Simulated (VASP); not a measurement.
# TbTl (Pm-3m) in VASP: further runs, part 5 of 7

VASP 6.6.1. The steps go on from the part before.

**64. Equation of state, PBE, collinear spin, ferromagnetic start, 25.78 Å³/atom**

The input, INCAR:

```
ADDGRID = F
ALGO = Normal
EDIFF = 1E-4
ENCUT = 460
GGA = PE
ISIF = 2
ISMEAR = 0
ISPIN = 2
LASPH = T
LCHARG = F
LMAXMIX = 6
LORBIT = 11
LREAL = Auto
LWAVE = F
MAGMOM = 0 6
NELM = 100
PREC = Normal
SIGMA = 0.2
```

The input, KPOINTS:

```
k-points
0
Gamma
  5 5 5
```

The input, POSCAR:

```
TbTl
1.0
    3.7220176052      0.0000000000      0.0000000000
    0.0000000000      3.7220176052      0.0000000000
    0.0000000000      0.0000000000      3.7220176052
Tl Tb
1 1
Direct
    0.5000000000      0.5000000000      0.5000000000
    0.0000000000      0.0000000000      0.0000000000
```

Started as:

```bash
cat potpaw_PBE.64/Tl_d/POTCAR potpaw_PBE.64/Tb/POTCAR > POTCAR
mpirun -np 1 vasp_std > vasp.out
```

Wall time 19 s (1 thread of Intel Xeon 6975P-C (Granite Rapids), shared host); peak memory 0.15 GiB.

The run converged, but some of its settings lie outside the range that counts as converged, so its numbers aren't taken as properties of the crystal.

Results:

| Quantity | Value |
| --- | --- |
| Free energy | -12.5022 eV |
| Pressure | 7.7 GPa |
| Band gap on the k mesh | none (metal or under the smearing width) |
| Net moment | 6.14 μB per cell |
| Site moments | Tl +0.01; Tb +5.74 μB |
| Valence electrons inside the program's atomic spheres | Tl 11.40; Tb 16.34 |

Caveat: the magnetic or orbital state may not be the lowest; without U or exact exchange the f levels are misplaced, which can shift volumes.

**65. Equation of state, PBE, collinear spin, ferromagnetic start, 27.38 Å³/atom**

INCAR is that of step 64.

KPOINTS is that of step 64.

The input, POSCAR:

```
TbTl
1.0
    3.7972301440      0.0000000000      0.0000000000
    0.0000000000      3.7972301440      0.0000000000
    0.0000000000      0.0000000000      3.7972301440
Tl Tb
1 1
Direct
    0.5000000000      0.5000000000      0.5000000000
    0.0000000000      0.0000000000      0.0000000000
```

Started as:

```bash
cat potpaw_PBE.64/Tl_d/POTCAR potpaw_PBE.64/Tb/POTCAR > POTCAR
mpirun -np 1 vasp_std > vasp.out
```

It took 19 s on 1 thread of Intel Xeon 6975P-C (Granite Rapids), shared host; peak memory 0.15 GiB.

The run converged, but some of its settings lie outside the range that counts as converged, so its numbers aren't taken as properties of the crystal.

What came out:

| Quantity | Value |
| --- | --- |
| Free energy | -12.5816 eV |
| Pressure | 3.5 GPa |
| Band gap on the k mesh | none (metal or under the smearing width) |
| Net moment | 6.07 μB per cell |
| Site moments | Tl +0.01; Tb +5.70 μB |
| Valence electrons inside the program's atomic spheres | Tl 11.36; Tb 16.32 |

Caveat: the magnetic or orbital state may not be the lowest; without U or exact exchange the f levels are misplaced, which can shift volumes.

**66. Equation of state, PBE, collinear spin, ferromagnetic start, 25.78 Å³/atom**

The input, INCAR:

```
ADDGRID = F
ALGO = Normal
EDIFF = 1E-6
ENCUT = 340
GGA = PE
ISIF = 2
ISMEAR = 0
ISPIN = 2
LASPH = T
LCHARG = F
LMAXMIX = 6
LORBIT = 11
LREAL = F
LWAVE = F
MAGMOM = 0 6
NELM = 100
PREC = Accurate
SIGMA = 0.2
```

The input, KPOINTS:

```
k-points
0
Gamma
  6 6 6
```

The input, POSCAR:

```
TbTl
1.0
    3.7220176052      0.0000000000      0.0000000000
    0.0000000000      3.7220176052      0.0000000000
    0.0000000000      0.0000000000      3.7220176052
Tl Tb
1 1
Direct
    0.5000000000      0.5000000000      0.5000000000
    0.0000000000      0.0000000000      0.0000000000
```

Potentials or basis: VASP PAW PBE potentials, release 64 (Tl_d, Tb).

Started as:

```bash
cat potpaw_PBE.64/Tl_d/POTCAR potpaw_PBE.64/Tb/POTCAR > POTCAR
mpirun -np 1 vasp_std > vasp.out
```

It took 34 s on 1 thread of Intel Xeon 6975P-C (Granite Rapids), shared host; peak memory 0.17 GiB.

The run converged, but some of its settings lie outside the range that counts as converged, so its numbers aren't taken as properties of the crystal.

Results:

| Item | Value |
| --- | --- |
| Free energy | -12.4492 eV |
| Band gap on the k mesh | none (metal or under the smearing width) |
| Net moment | 6.04 μB per cell |
| Site moments | Tl -0.02; Tb +5.72 μB |
| Valence electrons inside the program's atomic spheres | Tl 11.40; Tb 16.33 |

Caveat: the cutoff is under 1.25 times the usual one of these potentials, so pressure, stress and relaxed cells hold a basis-set (Pulay) error; the magnetic or orbital state may not be the lowest; without U or exact exchange the f levels are misplaced, which can shift volumes.

**67. Equation of state, PBE, collinear spin, ferromagnetic start, 27.38 Å³/atom**

INCAR is that of step 66.

KPOINTS is that of step 66.

The input, POSCAR:

```
TbTl
1.0
    3.7972301440      0.0000000000      0.0000000000
    0.0000000000      3.7972301440      0.0000000000
    0.0000000000      0.0000000000      3.7972301440
Tl Tb
1 1
Direct
    0.5000000000      0.5000000000      0.5000000000
    0.0000000000      0.0000000000      0.0000000000
```

Started as:

```bash
cat potpaw_PBE.64/Tl_d/POTCAR potpaw_PBE.64/Tb/POTCAR > POTCAR
mpirun -np 1 vasp_std > vasp.out
```

Run time: 26 s. Hardware: 1 thread of Intel Xeon 6975P-C (Granite Rapids), shared host; peak memory 0.17 GiB.

These settings aren't checked as converged: the numbers below hold their error.

Results:

- Free energy: -12.5291 eV
- Band gap on the k mesh: none (metal or under the smearing width)
- Net moment: 6.06 μB per cell
- Site moments: Tl -0.01; Tb +5.70 μB
- Valence electrons inside the program's atomic spheres: Tl 11.36; Tb 16.30

Caveat: the cutoff is under 1.25 times the usual one of these potentials, so pressure, stress and relaxed cells hold a basis-set (Pulay) error; the magnetic or orbital state may not be the lowest; without U or exact exchange the f levels are misplaced, which can shift volumes.

**68. Equation of state, PBE, collinear spin, ferromagnetic start, 25.78 Å³/atom**

INCAR, as its differences from that of step 67:

```diff
@@ -3,3 +3,3 @@
 EDIFF = 1E-6
-ENCUT = 340
+ENCUT = 520
 GGA = PE
```

The input, KPOINTS:

```
k-points
0
Gamma
  5 5 5
```

The input, POSCAR:

```
TbTl
1.0
    3.7220176052      0.0000000000      0.0000000000
    0.0000000000      3.7220176052      0.0000000000
    0.0000000000      0.0000000000      3.7220176052
Tl Tb
1 1
Direct
    0.5000000000      0.5000000000      0.5000000000
    0.0000000000      0.0000000000      0.0000000000
```

Started as:

```bash
cat potpaw_PBE.64/Tl_d/POTCAR potpaw_PBE.64/Tb/POTCAR > POTCAR
mpirun -np 1 vasp_std > vasp.out
```

Run time: 32 s. Hardware: 1 thread of Intel Xeon 6975P-C (Granite Rapids), shared host; peak memory 0.19 GiB.

These settings aren't checked as converged: the numbers below hold their error.

What came out:

* Free energy: -12.5044 eV
* Pressure: 5.9 GPa
* Band gap on the k mesh: none (metal or under the smearing width)
* Net moment: 6.13 μB per cell
* Site moments: Tl +0.01; Tb +5.75 μB
* Valence electrons inside the program's atomic spheres: Tl 11.41; Tb 16.33

Caveat: the magnetic or orbital state may not be the lowest; without U or exact exchange the f levels are misplaced, which can shift volumes.

**69. Equation of state, PBE, collinear spin, ferromagnetic start, 27.38 Å³/atom**

INCAR is that of step 68.

KPOINTS is that of step 68.

The input, POSCAR:

```
TbTl
1.0
    3.7972301440      0.0000000000      0.0000000000
    0.0000000000      3.7972301440      0.0000000000
    0.0000000000      0.0000000000      3.7972301440
Tl Tb
1 1
Direct
    0.5000000000      0.5000000000      0.5000000000
    0.0000000000      0.0000000000      0.0000000000
```

Potentials or basis: VASP PAW PBE potentials, release 64 (Tl_d, Tb).

Started as:

```bash
cat potpaw_PBE.64/Tl_d/POTCAR potpaw_PBE.64/Tb/POTCAR > POTCAR
mpirun -np 1 vasp_std > vasp.out
```

Run time: 32 s. Hardware: 1 thread of Intel Xeon 6975P-C (Granite Rapids), shared host; peak memory 0.19 GiB.

These settings aren't checked as converged: the numbers below hold their error.

What came out:

* Free energy: -12.5838 eV
* Pressure: 1.9 GPa
* Band gap on the k mesh: none (metal or under the smearing width)
* Net moment: 6.06 μB per cell
* Site moments: Tl +0.00; Tb +5.71 μB
* Valence electrons inside the program's atomic spheres: Tl 11.37; Tb 16.31

Caveat: the magnetic or orbital state may not be the lowest; without U or exact exchange the f levels are misplaced, which can shift volumes.

**70. Equation of state, PBE, collinear spin, ferromagnetic start, 25.78 Å³/atom**

INCAR, as its differences from that of step 69:

```diff
@@ -3,3 +3,3 @@
 EDIFF = 1E-6
-ENCUT = 520
+ENCUT = 400
 GGA = PE
```

The input, KPOINTS:

```
k-points
0
Gamma
  6 6 6
```

The input, POSCAR:

```
TbTl
1.0
    3.7220176052      0.0000000000      0.0000000000
    0.0000000000      3.7220176052      0.0000000000
    0.0000000000      0.0000000000      3.7220176052
Tl Tb
1 1
Direct
    0.5000000000      0.5000000000      0.5000000000
    0.0000000000      0.0000000000      0.0000000000
```

Started as:

```bash
cat potpaw_PBE.64/Tl_d/POTCAR potpaw_PBE.64/Tb/POTCAR > POTCAR
mpirun -np 1 vasp_std > vasp.out
```

It took 53 s on 1 thread of Intel Xeon 6975P-C (Granite Rapids), shared host; peak memory 0.17 GiB.

These settings aren't checked as converged: the numbers below hold their error.

Results:

```yaml
Free_energy: -12.3657 eV
Pressure: 5.1 GPa
Band_gap_on_the_k_mesh: none (metal or under the smearing width)
Net_moment: 6.08 μB per cell
Site_moments: Tl -0.01; Tb +5.76 μB
Valence_electrons_inside_the_program's_atomic_spheres: Tl 11.40; Tb 16.32
```

Caveat: the cutoff is under 1.25 times the usual one of these potentials, so pressure, stress and relaxed cells hold a basis-set (Pulay) error; the magnetic or orbital state may not be the lowest; without U or exact exchange the f levels are misplaced, which can shift volumes.

**71. Equation of state, PBE, collinear spin, ferromagnetic start, 27.38 Å³/atom**

INCAR is that of step 70.

KPOINTS is that of step 70.

The input, POSCAR:

```
TbTl
1.0
    3.7972301440      0.0000000000      0.0000000000
    0.0000000000      3.7972301440      0.0000000000
    0.0000000000      0.0000000000      3.7972301440
Tl Tb
1 1
Direct
    0.5000000000      0.5000000000      0.5000000000
    0.0000000000      0.0000000000      0.0000000000
```

Started as:

```bash
cat potpaw_PBE.64/Tl_d/POTCAR potpaw_PBE.64/Tb/POTCAR > POTCAR
mpirun -np 1 vasp_std > vasp.out
```

Run time: 45 s. Hardware: 1 thread of Intel Xeon 6975P-C (Granite Rapids), shared host; peak memory 0.19 GiB.

These settings aren't checked as converged: the numbers below hold their error.

Results:

| Item | Value |
| --- | --- |
| Free energy | -12.5575 eV |
| Pressure | 1.8 GPa |
| Band gap on the k mesh | none (metal or under the smearing width) |
| Net moment | 6.07 μB per cell |
| Site moments | Tl -0.01; Tb +5.71 μB |
| Valence electrons inside the program's atomic spheres | Tl 11.36; Tb 16.31 |

Caveat: the cutoff is under 1.25 times the usual one of these potentials, so pressure, stress and relaxed cells hold a basis-set (Pulay) error; the magnetic or orbital state may not be the lowest; without U or exact exchange the f levels are misplaced, which can shift volumes.

**72. Equation of state, PBE, collinear spin, ferromagnetic start, 25.78 Å³/atom**

INCAR, as its differences from that of step 71:

```diff
@@ -3,3 +3,3 @@
 EDIFF = 1E-6
-ENCUT = 400
+ENCUT = 650
 GGA = PE
```

The input, KPOINTS:

```
k-points
0
Gamma
  5 5 5
```

The input, POSCAR:

```
TbTl
1.0
    3.7220176052      0.0000000000      0.0000000000
    0.0000000000      3.7220176052      0.0000000000
    0.0000000000      0.0000000000      3.7220176052
Tl Tb
1 1
Direct
    0.5000000000      0.5000000000      0.5000000000
    0.0000000000      0.0000000000      0.0000000000
```

Potentials or basis: VASP PAW PBE potentials, release 64 (Tl_d, Tb).

Started as:

```bash
cat potpaw_PBE.64/Tl_d/POTCAR potpaw_PBE.64/Tb/POTCAR > POTCAR
mpirun -np 1 vasp_std > vasp.out
```

It took 39 s on 1 thread of Intel Xeon 6975P-C (Granite Rapids), shared host; peak memory 0.22 GiB.

These settings aren't checked as converged: the numbers below hold their error.

Results:

| Property | Result |
| --- | --- |
| Free energy | -12.5075 eV |
| Pressure | 5.9 GPa |
| Band gap on the k mesh | none (metal or under the smearing width) |
| Net moment | 6.13 μB per cell |
| Site moments | Tl +0.01; Tb +5.75 μB |
| Valence electrons inside the program's atomic spheres | Tl 11.41; Tb 16.33 |

Caveat: the magnetic or orbital state may not be the lowest; without U or exact exchange the f levels are misplaced, which can shift volumes.

**73. Equation of state, PBE, collinear spin, ferromagnetic start, 27.38 Å³/atom**

INCAR is that of step 72.

KPOINTS is that of step 72.

The input, POSCAR:

```
TbTl
1.0
    3.7972301440      0.0000000000      0.0000000000
    0.0000000000      3.7972301440      0.0000000000
    0.0000000000      0.0000000000      3.7972301440
Tl Tb
1 1
Direct
    0.5000000000      0.5000000000      0.5000000000
    0.0000000000      0.0000000000      0.0000000000
```

Started as:

```bash
cat potpaw_PBE.64/Tl_d/POTCAR potpaw_PBE.64/Tb/POTCAR > POTCAR
mpirun -np 1 vasp_std > vasp.out
```

Wall time 47 s (1 thread of Intel Xeon 6975P-C (Granite Rapids), shared host); peak memory 0.23 GiB.

These settings aren't checked as converged: the numbers below hold their error.

What came out:

```
Free energy                                           : -12.5868 eV
Pressure                                              : 2.1 GPa
Band gap on the k mesh                                : none (metal or under the smearing width)
Net moment                                            : 6.07 μB per cell
Site moments                                          : Tl +0.01; Tb +5.71 μB
Valence electrons inside the program's atomic spheres : Tl 11.37; Tb 16.31
```

Caveat: the magnetic or orbital state may not be the lowest; without U or exact exchange the f levels are misplaced, which can shift volumes.

**74. Equation of state, PBE, collinear spin, ferromagnetic start, 25.78 Å³/atom**

INCAR, as its differences from that of step 73:

```diff
@@ -3,3 +3,3 @@
 EDIFF = 1E-6
-ENCUT = 650
+ENCUT = 460
 GGA = PE
```

The input, KPOINTS:

```
k-points
0
Gamma
  6 6 6
```

The input, POSCAR:

```
TbTl
1.0
    3.7220176052      0.0000000000      0.0000000000
    0.0000000000      3.7220176052      0.0000000000
    0.0000000000      0.0000000000      3.7220176052
Tl Tb
1 1
Direct
    0.5000000000      0.5000000000      0.5000000000
    0.0000000000      0.0000000000      0.0000000000
```

Started as:

```bash
cat potpaw_PBE.64/Tl_d/POTCAR potpaw_PBE.64/Tb/POTCAR > POTCAR
mpirun -np 1 vasp_std > vasp.out
```

Wall time 64 s (1 thread of Intel Xeon 6975P-C (Granite Rapids), shared host); peak memory 0.2 GiB.

These settings aren't checked as converged: the numbers below hold their error.

What came out:

* Free energy: -12.3786 eV
* Pressure: 5.5 GPa
* Band gap on the k mesh: none (metal or under the smearing width)
* Net moment: 6.08 μB per cell
* Site moments: Tl -0.01; Tb +5.76 μB
* Valence electrons inside the program's atomic spheres: Tl 11.40; Tb 16.33

Caveat: the magnetic or orbital state may not be the lowest; without U or exact exchange the f levels are misplaced, which can shift volumes.

**75. Equation of state, PBE, collinear spin, ferromagnetic start, 27.38 Å³/atom**

INCAR is that of step 74.

KPOINTS is that of step 74.

The input, POSCAR:

```
TbTl
1.0
    3.7972301440      0.0000000000      0.0000000000
    0.0000000000      3.7972301440      0.0000000000
    0.0000000000      0.0000000000      3.7972301440
Tl Tb
1 1
Direct
    0.5000000000      0.5000000000      0.5000000000
    0.0000000000      0.0000000000      0.0000000000
```

Potentials or basis: VASP PAW PBE potentials, release 64 (Tl_d, Tb).

Started as:

```bash
cat potpaw_PBE.64/Tl_d/POTCAR potpaw_PBE.64/Tb/POTCAR > POTCAR
mpirun -np 1 vasp_std > vasp.out
```

It took 49 s on 1 thread of Intel Xeon 6975P-C (Granite Rapids), shared host; peak memory 0.2 GiB.

These settings aren't checked as converged: the numbers below hold their error.

Results:

- Free energy: -12.5713 eV
- Pressure: 1.9 GPa
- Band gap on the k mesh: none (metal or under the smearing width)
- Net moment: 6.07 μB per cell
- Site moments: Tl -0.01; Tb +5.71 μB
- Valence electrons inside the program's atomic spheres: Tl 11.36; Tb 16.32

Caveat: the magnetic or orbital state may not be the lowest; without U or exact exchange the f levels are misplaced, which can shift volumes.

**76. Equation of state, PBE, collinear spin, ferromagnetic start, 25.78 Å³/atom**

INCAR, as its differences from that of step 75:

```diff
@@ -3,3 +3,3 @@
 EDIFF = 1E-6
-ENCUT = 460
+ENCUT = 520
 GGA = PE
```

KPOINTS is that of step 75.

The input, POSCAR:

```
TbTl
1.0
    3.7220176052      0.0000000000      0.0000000000
    0.0000000000      3.7220176052      0.0000000000
    0.0000000000      0.0000000000      3.7220176052
Tl Tb
1 1
Direct
    0.5000000000      0.5000000000      0.5000000000
    0.0000000000      0.0000000000      0.0000000000
```

Started as:

```bash
cat potpaw_PBE.64/Tl_d/POTCAR potpaw_PBE.64/Tb/POTCAR > POTCAR
mpirun -np 1 vasp_std > vasp.out
```

Wall time 57 s (1 thread of Intel Xeon 6975P-C (Granite Rapids), shared host); peak memory 0.2 GiB.

These settings aren't checked as converged: the numbers below hold their error.

Results:

| Property | Result |
| --- | --- |
| Free energy | -12.3806 eV |
| Pressure | 5.8 GPa |
| Band gap on the k mesh | none (metal or under the smearing width) |
| Net moment | 6.08 μB per cell |
| Site moments | Tl -0.01; Tb +5.76 μB |
| Valence electrons inside the program's atomic spheres | Tl 11.40; Tb 16.33 |

Caveat: the magnetic or orbital state may not be the lowest; without U or exact exchange the f levels are misplaced, which can shift volumes.

**77. Equation of state, PBE, collinear spin, ferromagnetic start, 27.38 Å³/atom**

INCAR is that of step 76.

KPOINTS is that of step 76.

The input, POSCAR:

```
TbTl
1.0
    3.7972301440      0.0000000000      0.0000000000
    0.0000000000      3.7972301440      0.0000000000
    0.0000000000      0.0000000000      3.7972301440
Tl Tb
1 1
Direct
    0.5000000000      0.5000000000      0.5000000000
    0.0000000000      0.0000000000      0.0000000000
```

Started as:

```bash
cat potpaw_PBE.64/Tl_d/POTCAR potpaw_PBE.64/Tb/POTCAR > POTCAR
mpirun -np 1 vasp_std > vasp.out
```

It took 48 s on 1 thread of Intel Xeon 6975P-C (Granite Rapids), shared host; peak memory 0.21 GiB.

These settings aren't checked as converged: the numbers below hold their error.

What came out:

```
Free energy                                           : -12.5740 eV
Pressure                                              : 2.2 GPa
Band gap on the k mesh                                : none (metal or under the smearing width)
Net moment                                            : 6.07 μB per cell
Site moments                                          : Tl -0.01; Tb +5.71 μB
Valence electrons inside the program's atomic spheres : Tl 11.36; Tb 16.32
```

Caveat: the magnetic or orbital state may not be the lowest; without U or exact exchange the f levels are misplaced, which can shift volumes.

**78. Equation of state, PBE, collinear spin, ferromagnetic start, 25.78 Å³/atom**

INCAR, as its differences from that of step 77:

```diff
@@ -3,3 +3,3 @@
 EDIFF = 1E-6
-ENCUT = 520
+ENCUT = 900
 GGA = PE
```

The input, KPOINTS:

```
k-points
0
Gamma
  5 5 5
```

The input, POSCAR:

```
TbTl
1.0
    3.7220176052      0.0000000000      0.0000000000
    0.0000000000      3.7220176052      0.0000000000
    0.0000000000      0.0000000000      3.7220176052
Tl Tb
1 1
Direct
    0.5000000000      0.5000000000      0.5000000000
    0.0000000000      0.0000000000      0.0000000000
```

Potentials or basis: VASP PAW PBE potentials, release 64 (Tl_d, Tb).

Started as:

```bash
cat potpaw_PBE.64/Tl_d/POTCAR potpaw_PBE.64/Tb/POTCAR > POTCAR
mpirun -np 1 vasp_std > vasp.out
```

Run time: 57 s. Hardware: 1 thread of Intel Xeon 6975P-C (Granite Rapids), shared host; peak memory 0.27 GiB.

These settings aren't checked as converged: the numbers below hold their error.

Results:

| Quantity | Value |
| --- | --- |
| Free energy | -12.5094 eV |
| Pressure | 5.9 GPa |
| Band gap on the k mesh | none (metal or under the smearing width) |
| Net moment | 6.13 μB per cell |
| Site moments | Tl +0.01; Tb +5.75 μB |
| Valence electrons inside the program's atomic spheres | Tl 11.41; Tb 16.33 |

Caveat: the magnetic or orbital state may not be the lowest; without U or exact exchange the f levels are misplaced, which can shift volumes.

(Part 5 of 7 ends here.)
